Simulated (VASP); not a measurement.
## Cu (Copper): heat capacity and expansion from phonons

Wanted: volume, bulk modulus and heat capacity of Cu (Copper) against temperature. The start is a cell from a database of measured crystal structures.

Method: PBEsol; plane waves and PAW (Cu), in VASP 6.6.1.

## Step 1: The structure

Symmetry: Fm-3m, No. 225, cubic system. The conventional cell has a = 3.615 Å, b = 3.615 Å, c = 3.615 Å, α = 90.00°, β = 90.00°, γ = 90.00°. Nearest to Cu lie 12 Cu at 2.56 Å.

As a file:

```cif
data_structure
_symmetry_space_group_name_H-M 'P 1'
_symmetry_Int_Tables_number 1
_cell_length_a 2.5562
_cell_length_b 2.5562
_cell_length_c 2.5562
_cell_angle_alpha 60.000
_cell_angle_beta 60.000
_cell_angle_gamma 60.000
_cell_volume 11.81
loop_
_atom_site_label
_atom_site_type_symbol
_atom_site_fract_x
_atom_site_fract_y
_atom_site_fract_z
_atom_site_occupancy
Cu1 Cu 0.00000 0.00000 0.00000 1
```

## Step 2: Relaxation

The series of volumes is laid round the static minimum, so the cell is relaxed first.

INCAR

```
SYSTEM = Cu
PREC = Accurate
ENCUT = 400
EDIFF = 1E-07
NELM = 100
ISMEAR = 0
SIGMA = 0.05
LREAL = .FALSE.
ALGO = Normal
GGA = PS
NBANDS = 11
LASPH = .TRUE.
LORBIT = 11
LWAVE = .FALSE.
LCHARG = .FALSE.
KPAR = 12
IBRION = 2
NSW = 50
ISIF = 3
EDIFFG = -0.003
```

POSCAR

```
Cu
1.0
    0.0000000000      1.8075000000      1.8075000000
    1.8075000000      0.0000000000      1.8075000000
    1.8075000000      1.8075000000      0.0000000000
Cu
1
Direct
    0.0000000000      0.0000000000      0.0000000000
```

KPOINTS

```
Automatic mesh
0
Gamma
16 16 16
0 0 0
```

The projector-augmented-wave data sets are Cu (PBE family, release 64).

Run with:

```bash
> mpirun -np 12 vasp_std
```

Log:

```text
[banner, memory and clock lines left out]
running   12 mpi-ranks, on    1 nodes
 distrk:  each k-point on    1 cores,   12 groups
 distr:  one band on    1 cores,    1 groups

 POSCAR found type information on POSCAR Cu
 POSCAR found :  1 types and       1 ions
|                                                                             |
|           W    W    AA    RRRRR   N    N  II  N    N   GGGG   !!!           |
|           W    W   A  A   R    R  NN   N  II  NN   N  G    G  !!!           |
|           W    W  A    A  R    R  N N  N  II  N N  N  G       !!!           |
|           W WW W  AAAAAA  RRRRR   N  N N  II  N  N N  G  GGG   !            |
|           WW  WW  A    A  R   R   N   NN  II  N   NN  G    G                |
|           W    W  A    A  R    R  N    N  II  N    N   GGGG   !!!           |
|                                                                             |
|     For optimal performance we recommend to set                             |
|       NCORE = 2 up to number-of-cores-per-socket                            |
|     NCORE specifies how many cores store one orbital (NPAR=cpu/NCORE).      |
|     This setting can greatly improve the performance of VASP for DFT.       |
|     The default, NCORE=1 might be grossly inefficient on modern             |
|     multi-core architectures or massively parallel machines. Do your        |
|     Unfortunately you need to use the default for GW and RPA                |
|     calculations (for HF NCORE is supported but not extensively tested      |
|     yet).                                                                   |
|                                                                             |

|                                                                             |
|               ----> ADVICE to this user running VASP <----                  |
|                                                                             |
|     You enforced a specific xc type in the INCAR file but a different       |
|     [... a line on the potential file left out ...]
|     I HOPE YOU KNOW WHAT YOU ARE DOING!                                     |
|                                                                             |

 LDA part: xc-table for (Slater+PW92), standard interpolation
 POSCAR, INCAR and KPOINTS ok, starting setup
 FFT: planning ... GRIDC
 FFT: planning ... GRID_SOFT
 FFT: planning ... GRID
 WAVECAR not read
 entering main loop
       N       E                     dE             d eps       ncg     rms          rms(c)
DAV:   1     0.348455998656E+02    0.34846E+02   -0.47222E+03  3493   0.138E+03
DAV:   2    -0.453874375985E+01   -0.39384E+02   -0.36501E+02  3259   0.183E+02
DAV:   3    -0.537488979620E+01   -0.83615E+00   -0.83351E+00  3651   0.335E+01
DAV:   4    -0.537980066713E+01   -0.49109E-02   -0.49103E-02  3578   0.220E+00
DAV:   5    -0.537984998164E+01   -0.49315E-04   -0.49313E-04  3634   0.225E-01    0.837E+00
DAV:   6    -0.477192247494E+01    0.60793E+00   -0.18520E+01  3681   0.857E+01    0.442E+00
DAV:   7    -0.431442363736E+01    0.45750E+00   -0.28940E+00  3676   0.337E+01    0.537E-01
DAV:   8    -0.430351706265E+01    0.10907E-01   -0.70195E-03  3730   0.155E+00    0.351E-01
DAV:   9    -0.430129721116E+01    0.22199E-02   -0.13190E-02  3719   0.206E+00    0.257E-02
DAV:  10    -0.430130185772E+01   -0.46466E-05   -0.44216E-05  4650   0.115E-01    0.658E-03
DAV:  11    -0.430130297243E+01   -0.11147E-05   -0.72801E-07  3738   0.170E-02    0.430E-04
DAV:  12    -0.430130294896E+01    0.23470E-07   -0.11640E-08  1968   0.190E-03
   1 F= -.43013029E+01 E0= -.43010775E+01  d E =-.430130E+01
 curvature:   0.00 expect dE= 0.000E+00 dE for cont linesearch  0.000E+00
 trial: gam= 0.00000 g(F)=  0.000E+00 g(S)=  0.333E-01 ort = 0.000E+00 (trialstep = 0.100E+01)
 search vector abs. value=  0.333E-01
 bond charge predicted
       N       E                     dE             d eps       ncg     rms          rms(c)
DAV:   1    -0.552116297677E+01   -0.12199E+01   -0.19326E+01  3739   0.916E+01    0.936E+00
DAV:   2    -0.476432933245E+01    0.75683E+00   -0.17834E+01  3637   0.850E+01    0.384E+00
DAV:   3    -0.433436339716E+01    0.42997E+00   -0.25851E+00  3658   0.324E+01    0.112E+00
DAV:   4    -0.430935122904E+01    0.25012E-01   -0.22200E-02  3522   0.239E+00    0.226E-01
DAV:   5    -0.430760114160E+01    0.17501E-02   -0.11636E-02  3694   0.221E+00    0.518E-02
DAV:   6    -0.430756828778E+01    0.32854E-04   -0.90053E-05  4628   0.165E-01    0.160E-02
DAV:   7    -0.430756274657E+01    0.55412E-05   -0.16695E-05  3928   0.736E-02    0.932E-04
DAV:   8    -0.430756290652E+01   -0.15995E-06   -0.10608E-07  2352   0.455E-03    0.300E-04
DAV:   9    -0.430756300148E+01   -0.94963E-07   -0.13582E-08  1760   0.155E-03
   2 F= -.43075630E+01 E0= -.43073821E+01  d E =-.626005E-02
 trial-energy change:   -0.006260  1 .order   -0.005135   -0.033346    0.023077
 step:   0.6192(harm=  0.5910)  dis= 0.00000  next Energy=    -4.311894 (dE=-0.106E-01)
 bond charge predicted
       N       E                     dE             d eps       ncg     rms          rms(c)
DAV:   1    -0.447917001225E+01   -0.17161E+00   -0.29167E+00  3724   0.394E+01    0.332E+00
DAV:   2    -0.436037442429E+01    0.11880E+00   -0.20646E+00  3634   0.281E+01    0.120E+00
DAV:   3    -0.431679397794E+01    0.43580E-01   -0.31202E-01  3636   0.113E+01    0.492E-01
DAV:   4    -0.431199694242E+01    0.47970E-02   -0.81001E-03  4046   0.109E+00    0.433E-02
DAV:   5    -0.431198523288E+01    0.11710E-04   -0.16693E-04  3962   0.244E-01    0.150E-02
DAV:   6    -0.431198379662E+01    0.14363E-05   -0.75981E-06  4793   0.421E-02    0.335E-04
DAV:   7    -0.431198384108E+01   -0.44456E-07   -0.28887E-08  2129   0.207E-03
   3 F= -.43119838E+01 E0= -.43117905E+01  d E =-.106809E-01
 curvature:  -0.29 expect dE=-0.532E-08 dE for cont linesearch -0.532E-08
 trial: gam= 0.00000 g(F)=  0.331E-68 g(S)=  0.181E-07 ort =-0.246E-04 (trialstep = 0.924E+00)
 search vector abs. value=  0.182E-07
 reached required accuracy - stopping structural energy minimisation
```

Elapsed: 4.2 s, on 12 MPI ranks of Intel Xeon 6975P-C (Granite Rapids), shared host; peak memory 1.4 GiB.

The logs omit lines about the potential files and the build; timing stands in the text.

OUTCAR, selected parts (step 2):

```text
ion  position               nearest neighbor table
   1  0.000  0.000  0.000-

  LATTYP: Found a face centered cubic cell.
 ALAT       =     3.6150000000

 Subroutine GETGRP returns: Found 48 space group operations
 (whereof 48 operations were pure point group operations)

The static configuration has the point symmetry O_h .

 Found    145 irreducible k-points:

   k-points           NKPTS =    145   k-points in BZ     NKDIM =    145   number of bands    NBANDS=     11

   dimension x,y,z NGX =    18 NGY =   18 NGZ =   18
   dimension x,y,z NGXF=    36 NGYF=   36 NGZF=   36

   ENCUT  =  400.0 eV  29.40 Ry    5.42 a.u.   4.17  4.17  4.17*2*pi/ulx,y,z

   NELECT =      11.0000    total number of electrons

 k-points in reciprocal lattice and weights: Automatic mesh
   0.00000000  0.00000000  0.00000000       0.000
   0.06250000  0.00000000  0.00000000       0.002
   0.12500000  0.00000000  0.00000000       0.002
   0.18750000  0.00000000  0.00000000       0.002
   0.25000000  0.00000000  0.00000000       0.002
   0.31250000  0.00000000  0.00000000       0.002
   0.37500000  0.00000000  0.00000000       0.002
   0.43750000  0.00000000  0.00000000       0.002
   0.50000000  0.00000000  0.00000000       0.001
[...]
-0.31250000  0.50000000  0.18750000       0.003
  -0.25000000  0.50000000  0.25000000       0.001

 average (electrostatic) potential at core
       1 -63.1262

 E-fermi :   7.9076

 k-point     1 :       0.0000    0.0000    0.0000
  band No.  band energies     occupation
    ...
      2       4.7907      2.00000
      3       4.7907      2.00000
      4       4.7907      2.00000
      5       5.6803      2.00000
      6       5.6803      2.00000
      7      30.8771      0.00000
      8      33.8275      0.00000
      9      33.8275      0.00000
     10      33.8275      0.00000
     11      36.3473      0.00000

 k-point     2 :       0.0625    0.0000    0.0000
  band No.  band energies     occupation
    ...
      2       4.7573      2.00000
      3       4.8188      2.00000
      4       4.8188      2.00000
      5       5.6682      2.00000
      6       5.6682      2.00000
      7      30.0750      0.00000
      8      32.2168      0.00000
      9      33.3775      0.00000
     10      33.3775      0.00000
     11      36.9970      0.00000

 k-point     3 :       0.1250    0.0000    0.0000
  band No.  band energies     occupation
    ...
      2       4.6703      2.00000
      3       4.8898      2.00000
      4       4.8898      2.00000
      5       5.6474      2.00000
      6       5.6474      2.00000
      7      27.1988      0.00000
      8      31.6010      0.00000
      9      32.6110      0.00000
     10      32.6110      0.00000
     11      38.2022      0.00000

  Total        0.0003535      0.0003535      0.0003535     -0.0000000      0.0000000      0.0000000
  in kB        0.0500829      0.0500829      0.0500829     -0.0000000      0.0000000      0.0000000
  external PRESSURE =       0.0500829 kB  Pullay stress =       0.0000000 kB

  energy-cutoff  :      400.00
  volume of cell :       11.31
      direct lattice vectors                 reciprocal lattice vectors
    -0.000000000  1.781581986  1.781581986    -0.280649447  0.280649447  0.280649447
     1.781581986 -0.000000000  1.781581986     0.280649447 -0.280649447  0.280649447
     1.781581986  1.781581986  0.000000000     0.280649447  0.280649447 -0.280649447

 POSITION                                       TOTAL-FORCE (eV/Angst)
 -----------------------------------------------------------------------------------
      0.00000      0.00000      0.00000         0.000000      0.000000     -0.000000
 -----------------------------------------------------------------------------------
    total drift:                                0.000000     -0.000000     -0.000000

  FREE ENERGIE OF THE ION-ELECTRON SYSTEM (eV)
  ---------------------------------------------------
  free  energy   TOTEN  =        -4.3119838411 eV

  energy  without entropy=       -4.3115972368  energy(sigma->0) =       -4.31179054

 reached required accuracy - stopping structural energy minimisation

 total charge
# of ion       s       p       d       tot
------------------------------------------
    1        0.466   0.417   9.172  10.055

[... 3 further parts left out ...]
```

This run has no spin polarisation. Its electron count is odd, so without a moment it is a metal by construction. The PAW data sets were made with PBE, which is usual practice but a small mismatch for other functionals. The run keeps the 48 symmetry operations of its start, so it cannot find a distortion of lower symmetry.

Relaxation path:

```tsv
step	energy less that of the first step (eV)	largest force (eV/Å)	pressure (GPa)	volume (Å³)
1	0.0000	0.0000	-6.51	11.81
2	-0.0063	0.0000	4.83	11.01
3	-0.0107	0.0000	0.01	11.31
```

```tsv
conventional cell, symmetrised	before	after	change
a (Å)	3.615	3.563	-1.4 %
b (Å)	3.615	3.563	-1.4 %
c (Å)	3.615	3.563	-1.4 %
volume (Å³/atom)	11.81	11.31	-4.2 %
```

The relaxed structure:

```cif
data_structure
_symmetry_space_group_name_H-M 'P 1'
_symmetry_Int_Tables_number 1
_cell_length_a 2.5195
_cell_length_b 2.5195
_cell_length_c 2.5195
_cell_angle_alpha 60.000
_cell_angle_beta 60.000
_cell_angle_gamma 60.000
_cell_volume 11.31
loop_
_atom_site_label
_atom_site_type_symbol
_atom_site_fract_x
_atom_site_fract_y
_atom_site_fract_z
_atom_site_occupancy
Cu1 Cu 0.00000 0.00000 0.00000 1
```

This step gave:

```yaml
electronic_steps: 28
electrons: 11
bands: 11
irreducible_k_points: 145
symmetry_operations: 48
free_energy_toten: -4.312 eV
energy_at_zero_smearing: -4.312 eV
fermi_energy: 7.908 eV
pressure: 0.005008 GPa
metallic: yes
```

## Step 3: Second relaxation

A second run rebuilds the plane-wave basis for the relaxed cell; where the first run showed a metal, it also takes Methfessel-Paxton smearing.

INCAR, as its differences from that of step 2:

```diff
@@ -5,4 +5,4 @@
 NELM = 100
-ISMEAR = 0
-SIGMA = 0.05
+ISMEAR = 1
+SIGMA = 0.15
 LREAL = .FALSE.
```

POSCAR

```
Cu
1.0
    0.0000000000      1.7815819865      1.7815819865
    1.7815819865      0.0000000000      1.7815819865
    1.7815819865      1.7815819865      0.0000000000
Cu
1
Direct
    0.0000000000      0.0000000000      0.0000000000
```

KPOINTS is that of step 2.

Run with:

```bash
> mpirun -np 12 vasp_std
```

Log:

```text
[banner, memory and clock lines left out]
running   12 mpi-ranks, on    1 nodes
 distrk:  each k-point on    1 cores,   12 groups
 distr:  one band on    1 cores,    1 groups

 POSCAR found type information on POSCAR Cu
 POSCAR found :  1 types and       1 ions
 [... a notice as in an earlier step ...]

 [... a notice as in an earlier step ...]

 LDA part: xc-table for (Slater+PW92), standard interpolation
 POSCAR, INCAR and KPOINTS ok, starting setup
 FFT: planning ... GRIDC
 FFT: planning ... GRID_SOFT
 FFT: planning ... GRID
 WAVECAR not read
 entering main loop
       N       E                     dE             d eps       ncg     rms          rms(c)
DAV:   1     0.362866157409E+02    0.36287E+02   -0.47393E+03  3419   0.142E+03
DAV:   2    -0.450512499450E+01   -0.40792E+02   -0.37538E+02  3250   0.188E+02
DAV:   3    -0.539940587184E+01   -0.89428E+00   -0.88957E+00  3699   0.346E+01
DAV:   4    -0.540445448164E+01   -0.50486E-02   -0.50480E-02  3534   0.226E+00
DAV:   5    -0.540450333146E+01   -0.48850E-04   -0.48849E-04  3670   0.224E-01    0.841E+00
DAV:   6    -0.473725232724E+01    0.66725E+00   -0.17685E+01  3696   0.848E+01    0.413E+00
DAV:   7    -0.432344270600E+01    0.41381E+00   -0.26609E+00  3673   0.326E+01    0.587E-01
DAV:   8    -0.431067085632E+01    0.12772E-01   -0.54724E-03  3638   0.119E+00    0.323E-01
DAV:   9    -0.430877732503E+01    0.18935E-02   -0.10691E-02  3745   0.187E+00    0.249E-02
DAV:  10    -0.430878330833E+01   -0.59833E-05   -0.40286E-05  4565   0.111E-01    0.618E-03
DAV:  11    -0.430878421729E+01   -0.90897E-06   -0.70128E-07  3850   0.166E-02    0.322E-04
DAV:  12    -0.430878421820E+01   -0.90449E-09   -0.85178E-09  2006   0.154E-03
   1 F= -.43087842E+01 E0= -.43087981E+01  d E =-.430878E+01
 curvature:   0.00 expect dE= 0.000E+00 dE for cont linesearch  0.000E+00
 trial: gam= 0.00000 g(F)=  0.117E-63 g(S)=  0.364E-05 ort = 0.000E+00 (trialstep = 0.100E+01)
 search vector abs. value=  0.364E-05
 bond charge predicted
       N       E                     dE             d eps       ncg     rms          rms(c)
DAV:   1    -0.430890863931E+01   -0.12442E-03   -0.21028E-03  3757   0.103E+00    0.919E-02
DAV:   2    -0.430882429608E+01    0.84343E-04   -0.16735E-03  3661   0.798E-01    0.359E-02
DAV:   3    -0.430878726261E+01    0.37033E-04   -0.25579E-04  3667   0.322E-01    0.129E-02
DAV:   4    -0.430878399440E+01    0.32682E-05   -0.41426E-06  3901   0.212E-02    0.495E-04
DAV:   5    -0.430878403922E+01   -0.44819E-07   -0.23931E-08  2158   0.154E-03
   2 F= -.43087840E+01 E0= -.43087978E+01  d E =0.178976E-06
 trial-energy change:    0.000000  1 .order   -0.000001   -0.000004    0.000002
 step:   0.3979(harm=  0.6312)  dis= 0.00000  next Energy=    -4.308785 (dE=-0.664E-06)
 reached required accuracy - stopping structural energy minimisation
```

Elapsed: 2.2 s, on 12 MPI ranks; peak memory 1.3 GiB.

OUTCAR, selected parts (step 3):

```text
  LATTYP: Found a face centered cubic cell.
 ALAT       =     3.5631639730

The static configuration has the point symmetry O_h .

 Found    145 irreducible k-points:

   dimension x,y,z NGX =    16 NGY =   16 NGZ =   16
   dimension x,y,z NGXF=    32 NGYF=   32 NGZF=   32

   ENCUT  =  400.0 eV  29.40 Ry    5.42 a.u.   4.11  4.11  4.11*2*pi/ulx,y,z

   NELECT =      11.0000    total number of electrons

 E-fermi :   7.8956

 k-point     1 :       0.0000    0.0000    0.0000
  band No.  band energies     occupation
    ...
      2       4.7847      2.00000
      3       4.7847      2.00000
      4       4.7847      2.00000
      5       5.6734      2.00000
      6       5.6734      2.00000
      7      30.8618      0.00000
      8      33.8062      0.00000
      9      33.8062      0.00000
     10      33.8062      0.00000
     11      36.3254      0.00000

 k-point     2 :       0.0625    0.0000    0.0000
  band No.  band energies     occupation
    ...
      2       4.7519      2.00000
      3       4.8134      2.00000
      4       4.8134      2.00000
      5       5.6619      2.00000
      6       5.6619      2.00000
      7      30.0585      0.00000
      8      32.1975      0.00000
      9      33.3562      0.00000
     10      33.3562      0.00000
     11      36.9750      0.00000

  Total       -0.0029280     -0.0029280     -0.0029280     -0.0000000     -0.0000000      0.0000000
  in kB       -0.4145013     -0.4145013     -0.4145013     -0.0000000     -0.0000000      0.0000000
  external PRESSURE =      -0.4145013 kB  Pullay stress =       0.0000000 kB

  energy-cutoff  :      400.00
  volume of cell :       11.32
      direct lattice vectors                 reciprocal lattice vectors
     0.000000000  1.782012732  1.782012732    -0.280581609  0.280581609  0.280581609
     1.782012732 -0.000000000  1.782012732     0.280581609 -0.280581609  0.280581609
     1.782012732  1.782012732  0.000000000     0.280581609  0.280581609 -0.280581609

 POSITION                                       TOTAL-FORCE (eV/Angst)
 -----------------------------------------------------------------------------------
      1.78201      1.78201      0.00000         0.000000     -0.000000      0.000000
 -----------------------------------------------------------------------------------
    total drift:                                0.000000      0.000000     -0.000000

  FREE ENERGIE OF THE ION-ELECTRON SYSTEM (eV)
  ---------------------------------------------------
  free  energy   TOTEN  =        -4.3087840392 eV

  energy  without entropy=       -4.3088252393  energy(sigma->0) =       -4.30879777

 total charge
# of ion       s       p       d       tot
------------------------------------------
    1        0.466   0.417   9.171  10.054

[... 5 parts as in an earlier step ...]

[... 5 further parts left out ...]
```

CONTCAR:

```
Cu
   1.00000000000000
     0.0000000000000000    1.7820127324437653    1.7820127324437653
     1.7820127324437653   -0.0000000000000000    1.7820127324437653
     1.7820127324437653    1.7820127324437653    0.0000000000000000
  Cu
     1
Direct
     0.0000000000000000    0.0000000000000000    1.0000000000000000
```

Little changed from the start: no atom moved by 0.005 Å and no cell edge by 0.1 %.

This step gave:

| Quantity | Value |
| --- | --- |
| electronic steps | 17 |
| free energy (TOTEN) | -4.309 eV |
| Fermi energy | 7.896 eV |
| pressure | -0.04145 GPa |

(Part 1 of 6 ends here.)

[Lines on the potential files, build, host, timing and source positions are cut from VASP's logs without a mark.]

[Logs are printed without paths, hosts, clocks, repeated set-up lines and the standing remarks that a program may print on its own settings, such as how far it seeks lower states.]

[Hosts, paths, dates, database ids (printed as entryN), source tags and the programs' standing remarks are cut or masked in the printed files.]

[In band tables of VASP the shares of atoms and orbitals are scaled to a sum of 1 inside the atoms' spheres.]
